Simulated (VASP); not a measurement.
# ZrIr2 (R-3m) in VASP: further runs, part 2 of 2

VASP 6.6.1. Earlier steps stand in the parts before.

### 3 Single point, r2SCAN (biaxial strain in the a-b plane: +1.5 %)

The input, POSCAR:

```
ZrIr2
1.0
    0.0000000000      3.7476881100      3.7476881100
    3.7476881100      0.0000000000      3.7476881100
    3.6886112531      3.6886112531      0.0590768569
Zr Ir
2 4
Direct
    0.5000000000      0.5000000000      0.5000000000
    0.7500000000      0.7500000000      0.7500000000
    0.1250000000      0.1250000000      0.1250000000
    0.6250000000      0.1250000000      0.1250000000
    0.1250000000      0.1250000000      0.6250000000
    0.1250000000      0.6250000000      0.1250000000
```

The input, INCAR.step1:

```
SYSTEM = ZrIr2
PREC = Accurate
ENCUT = 520
ISMEAR = 0
SIGMA = 0.1
LREAL = .FALSE.
LASPH = .TRUE.
NELM = 80
NBANDS = 39
GGA = PE
ALGO = Normal
EDIFF = 1E-4
LWAVE = .TRUE.
LCHARG = .FALSE.
```

The input, INCAR.step2:

```
SYSTEM = ZrIr2
PREC = Accurate
ENCUT = 520
EDIFF = 1E-6
ISMEAR = 0
SIGMA = 0.1
LREAL = .FALSE.
LASPH = .TRUE.
NELM = 80
ALGO = Normal
ISIF = 2
LWAVE = .FALSE.
LCHARG = .FALSE.
METAGGA = R2SCAN
LMIXTAU = .TRUE.
NBANDS = 39
ISTART = 1
```

The input, KPOINTS:

```
regular mesh
0
G
  8 8 8
  0 0 0
```

Potentials or basis: VASP PAW PBE potentials, release 64 (Zr_sv, Ir).

On the command line:

```console
$ cat potpaw_PBE.64/Zr_sv/POTCAR potpaw_PBE.64/Ir/POTCAR > POTCAR
$ cp INCAR.step1 INCAR
$ mpirun -np 1 vasp_std > vasp.out
$ cp INCAR.step2 INCAR
$ mpirun -np 1 vasp_std > vasp.out
```

It took 6.9 min on 1 thread of Intel Xeon 6975P-C (Granite Rapids), shared host; peak memory 0.41 GiB.

The run converged. Its results:

- Free energy: -259.4847 eV
- Pressure: -4.2 GPa
- Largest force: 0.062 eV/Å
- Band gap on the k mesh: zero (bands 30 and 31 overlap by 1.15 eV)

Forces in eV/Å, atoms in the order of the input:
```
Zr   0.036  0.036 -0.036
Zr  -0.036 -0.036  0.036
Ir   0.000  0.000  0.000
Ir   0.000  0.000  0.000
Ir   0.000  0.000  0.000
Ir   0.000  0.000  0.000
```

Stress tensor (GPa, compression positive):
```
-4.19  2.33 -2.33
 2.33 -4.19 -2.33
-2.33 -2.33 -4.19
```

Levels at points of the mesh, in eV from the Fermi level:
| k point | band 28 | band 29 | band 30 | band 31 | band 32 | band 33 |
| --- | --- | --- | --- | --- | --- | --- |
| (0.00, 0.00, 0.00) | -1.02 | -0.88 | -0.88 | -0.84 | 1.00 | 1.56 |
| (0.50, 0.00, 0.00) | -0.60 | -0.50 | 0.05 | 0.06 | 0.45 | 0.55 |
| (0.50, 0.50, 0.00) | -0.98 | -0.89 | -0.80 | -0.24 | -0.09 | 1.36 |
| (0.00, 0.00, 0.50) | -0.69 | -0.69 | 0.00 | 0.00 | 0.43 | 0.43 |

Caveat: the cell differs from its parent crystal (biaxial strain in the a-b plane: +1.5 %); the cell stands under tension; the PAW data sets were made with another functional, which shifts forces and pressure a little; spin-orbit coupling is left out, which moves the levels of the heavy elements.

### 4 Single point, r2SCAN (biaxial strain in the a-b plane: -1.5 %)

POSCAR, as its differences from that of step 3:

```diff
@@ -2,5 +2,5 @@
 1.0
-    0.0000000000      3.7476881100      3.7476881100
-    3.7476881100      0.0000000000      3.7476881100
-    3.6886112531      3.6886112531      0.0590768569
+    0.0000000000      3.6369190033      3.6369190033
+    3.6369190033      0.0000000000      3.6369190033
+    3.6959958602      3.6959958602     -0.0590768569
 Zr Ir
```

The input, INCAR.step1:

```
PREC = Accurate ; ENCUT = 520
ISMEAR = 0 ; SIGMA = 0.1
LREAL = False ; LASPH = True
NELM = 100 ; NBANDS = 39
GGA = PE ; ALGO = Normal
EDIFF = 1E-4 ; LWAVE = True
LCHARG = False
```

The input, INCAR.step2:

```
PREC = Accurate ; ENCUT = 520
EDIFF = 1E-7 ; ISMEAR = 0
SIGMA = 0.1 ; LREAL = False
LASPH = True ; NELM = 100
ALGO = Normal ; ISIF = 2
LWAVE = False ; LCHARG = False
METAGGA = R2SCAN ; LMIXTAU = True
NBANDS = 39 ; ISTART = 1
```

The input, KPOINTS:

```
Automatic mesh
0
Gamma
  8 8 8
```

Potentials or basis: VASP PAW PBE potentials, release 64 (Zr_sv, Ir).

On the command line:

```console
$ cat potpaw_PBE.64/Zr_sv/POTCAR potpaw_PBE.64/Ir/POTCAR > POTCAR
$ cp INCAR.step1 INCAR
$ mpirun -np 1 vasp_std > vasp.out
$ cp INCAR.step2 INCAR
$ mpirun -np 1 vasp_std > vasp.out
```

OUTCAR:

```text
PREC = Accurate
   ENCUT = 520
   EDIFF = 1E-7
   ISMEAR = 0
   LREAL = False
   LASPH = True
   NELM = 100
   ISIF = 2
   METAGGA = R2SCAN
   ISTART = 1

 ion  position               nearest neighbor table
   1  0.500  0.500  0.500-   5 3.02   5 3.02   5 3.02   4 3.04   6 3.04   3 3.04   3 3.04   6 3.04
                             4 3.04   3 3.07   6 3.07   4 3.07   2 3.16   2 3.16   2 3.16   2 3.23
   2  0.750  0.750  0.750-   5 3.02   5 3.02   5 3.02   4 3.04   6 3.04   3 3.04   3 3.04   4 3.04
                             6 3.04   3 3.07   4 3.07   6 3.07   1 3.16   1 3.16   1 3.16   1 3.23
   3  0.125  0.125  0.125-   4 2.57   6 2.57   6 2.57   4 2.57   5 2.61   5 2.61   1 3.04   2 3.04
                             1 3.04   2 3.04   1 3.07   2 3.07
[... 1225 lines left out ...]
  Total        4.4471705      4.4471705      4.4471705     -1.6878211      1.6878211      1.6878211
  in kB       72.2950473     72.2950473     72.2950473    -27.4379191     27.4379191     27.4379191
  external PRESSURE =      72.2950473 kB  Pullay stress =       0.0000000 kB

 VOLUME and BASIS-vectors are now :
 -----------------------------------------------------------------------------
  energy-cutoff  :      520.00
  volume of cell :       98.56
      direct lattice vectors                 reciprocal lattice vectors
     0.000000000  3.636919003  3.636919003    -0.136388982  0.138569025  0.136388982
     3.636919003  0.000000000  3.636919003     0.138569025 -0.136388982  0.136388982
     3.695995860  3.695995860 -0.059076857     0.134208938  0.134208938 -0.134208938

 POSITION                                       TOTAL-FORCE (eV/Angst)
 -----------------------------------------------------------------------------------
      3.66646      3.66646      3.60738        -0.030247     -0.030247      0.030247
      5.49969      5.49969      5.41107         0.030247      0.030247     -0.030247
      0.91661      0.91661      0.90185        -0.000000     -0.000000      0.000000
      0.91661      2.73507      2.72030        -0.000000     -0.000000      0.000000
      2.76461      2.76461      0.87231        -0.000000     -0.000000     -0.000000
      2.73507      0.91661      2.72030        -0.000000     -0.000000     -0.000000
 -----------------------------------------------------------------------------------
    total drift:                               -0.000000     -0.000000      0.000000

  FREE ENERGIE OF THE ION-ELECTRON SYSTEM (eV)
  ---------------------------------------------------
  free  energy   TOTEN  =      -259.4489005769 eV

  energy  without entropy=     -259.4161885358  energy(sigma->0) =     -259.43254456
```

OUTCAR.step1:

```text
PREC = Accurate
   ENCUT = 520
   ISMEAR = 0
   LREAL = False
   LASPH = True
[... 1253 lines left out ...]
      0.91661      0.91661      0.90185         0.000000      0.000000      0.000000
      0.91661      2.73507      2.72030         0.000000      0.000000      0.000000
      2.76461      2.76461      0.87231         0.000000      0.000000      0.000000
      2.73507      0.91661      2.72030         0.000000      0.000000      0.000000
 -----------------------------------------------------------------------------------
    total drift:                               -0.000000     -0.000000      0.000000

  FREE ENERGIE OF THE ION-ELECTRON SYSTEM (eV)
  ---------------------------------------------------
  free  energy   TOTEN  =       -56.4705657475 eV

  energy  without entropy=      -56.4362026021  energy(sigma->0) =      -56.45338417
```

Run time: 41 min. Hardware: 1 thread of Oxide Virtual Turin-like, shared host; peak memory 0.37 GiB.

Results:

```yaml
Free_energy: -259.4489 eV
Pressure: 7.2 GPa
Largest_force: 0.052 eV/Å
Band_gap_on_the_k_mesh: zero (bands 30 and 31 overlap by 1.27 eV)
```

Forces on the atoms (eV/Å):
```
Zr  -0.030 -0.030  0.030
Zr   0.030  0.030 -0.030
Ir   0.000  0.000  0.000
Ir   0.000  0.000  0.000
Ir   0.000  0.000  0.000
Ir   0.000  0.000  0.000
```

Levels at points of the mesh, in eV from the Fermi level:
```
           k point  band 26  band 27  band 28  band 29  band 30  band 31  band 32  band 33  band 34  band 35
(0.00, 0.00, 0.00)    -1.15    -0.97    -0.96    -0.96    -0.94    -0.94     1.07     1.70     1.70     1.84
(0.50, 0.00, 0.00)    -1.24    -1.16    -0.71    -0.57    -0.02    -0.01     0.43     0.51     0.61     1.89
(0.50, 0.50, 0.00)    -3.28    -1.12    -1.04    -0.95    -0.84    -0.25    -0.10     1.43     1.53     2.50
(0.00, 0.00, 0.50)    -1.17    -1.11    -0.50    -0.50     0.04     0.04     0.55     0.55     0.61     1.97
```

Caveat: the cell differs from its parent crystal (biaxial strain in the a-b plane: -1.5 %); the cell stands under pressure; the PAW data sets were made with another functional, which shifts forces and pressure a little; spin-orbit coupling is left out, which moves the levels of the heavy elements.

### 5 Summary

```tsv
cell	gap on the mesh (eV)	pressure (GPa)	largest force (eV/Å)
a = 5.300, b = 5.300, c = 5.213 Å, angles 59.4, 59.4, 60.0°, 6 atoms, atomic positions A	none	-3.9	-
a = 5.300, b = 5.300, c = 5.217 Å, angles 59.5, 59.5, 60.0°, 6 atoms, atomic positions B	none	-4.2	0.06
a = 5.143, b = 5.143, c = 5.227 Å, angles 60.5, 60.5, 60.0°, 6 atoms, atomic positions B	none	7.2	0.05
```

Alike in all rows: task single point; level r2SCAN; potentials or basis VASP PAW PBE potentials, release 64 (Zr_sv, Ir); no spin polarisation; k mesh 8 × 8 × 8; cutoff (eV) 520; smearing gaussian 0.1 eV.

Caveats: the PAW data sets were made with another functional, which shifts forces and pressure a little; spin-orbit coupling is left out, which moves the levels of the heavy elements; the cell stands under tension (at least some runs); the cell stands under pressure (at least some runs).

Total energies depend on the potentials used, so only differences within one code and one set of settings carry meaning.
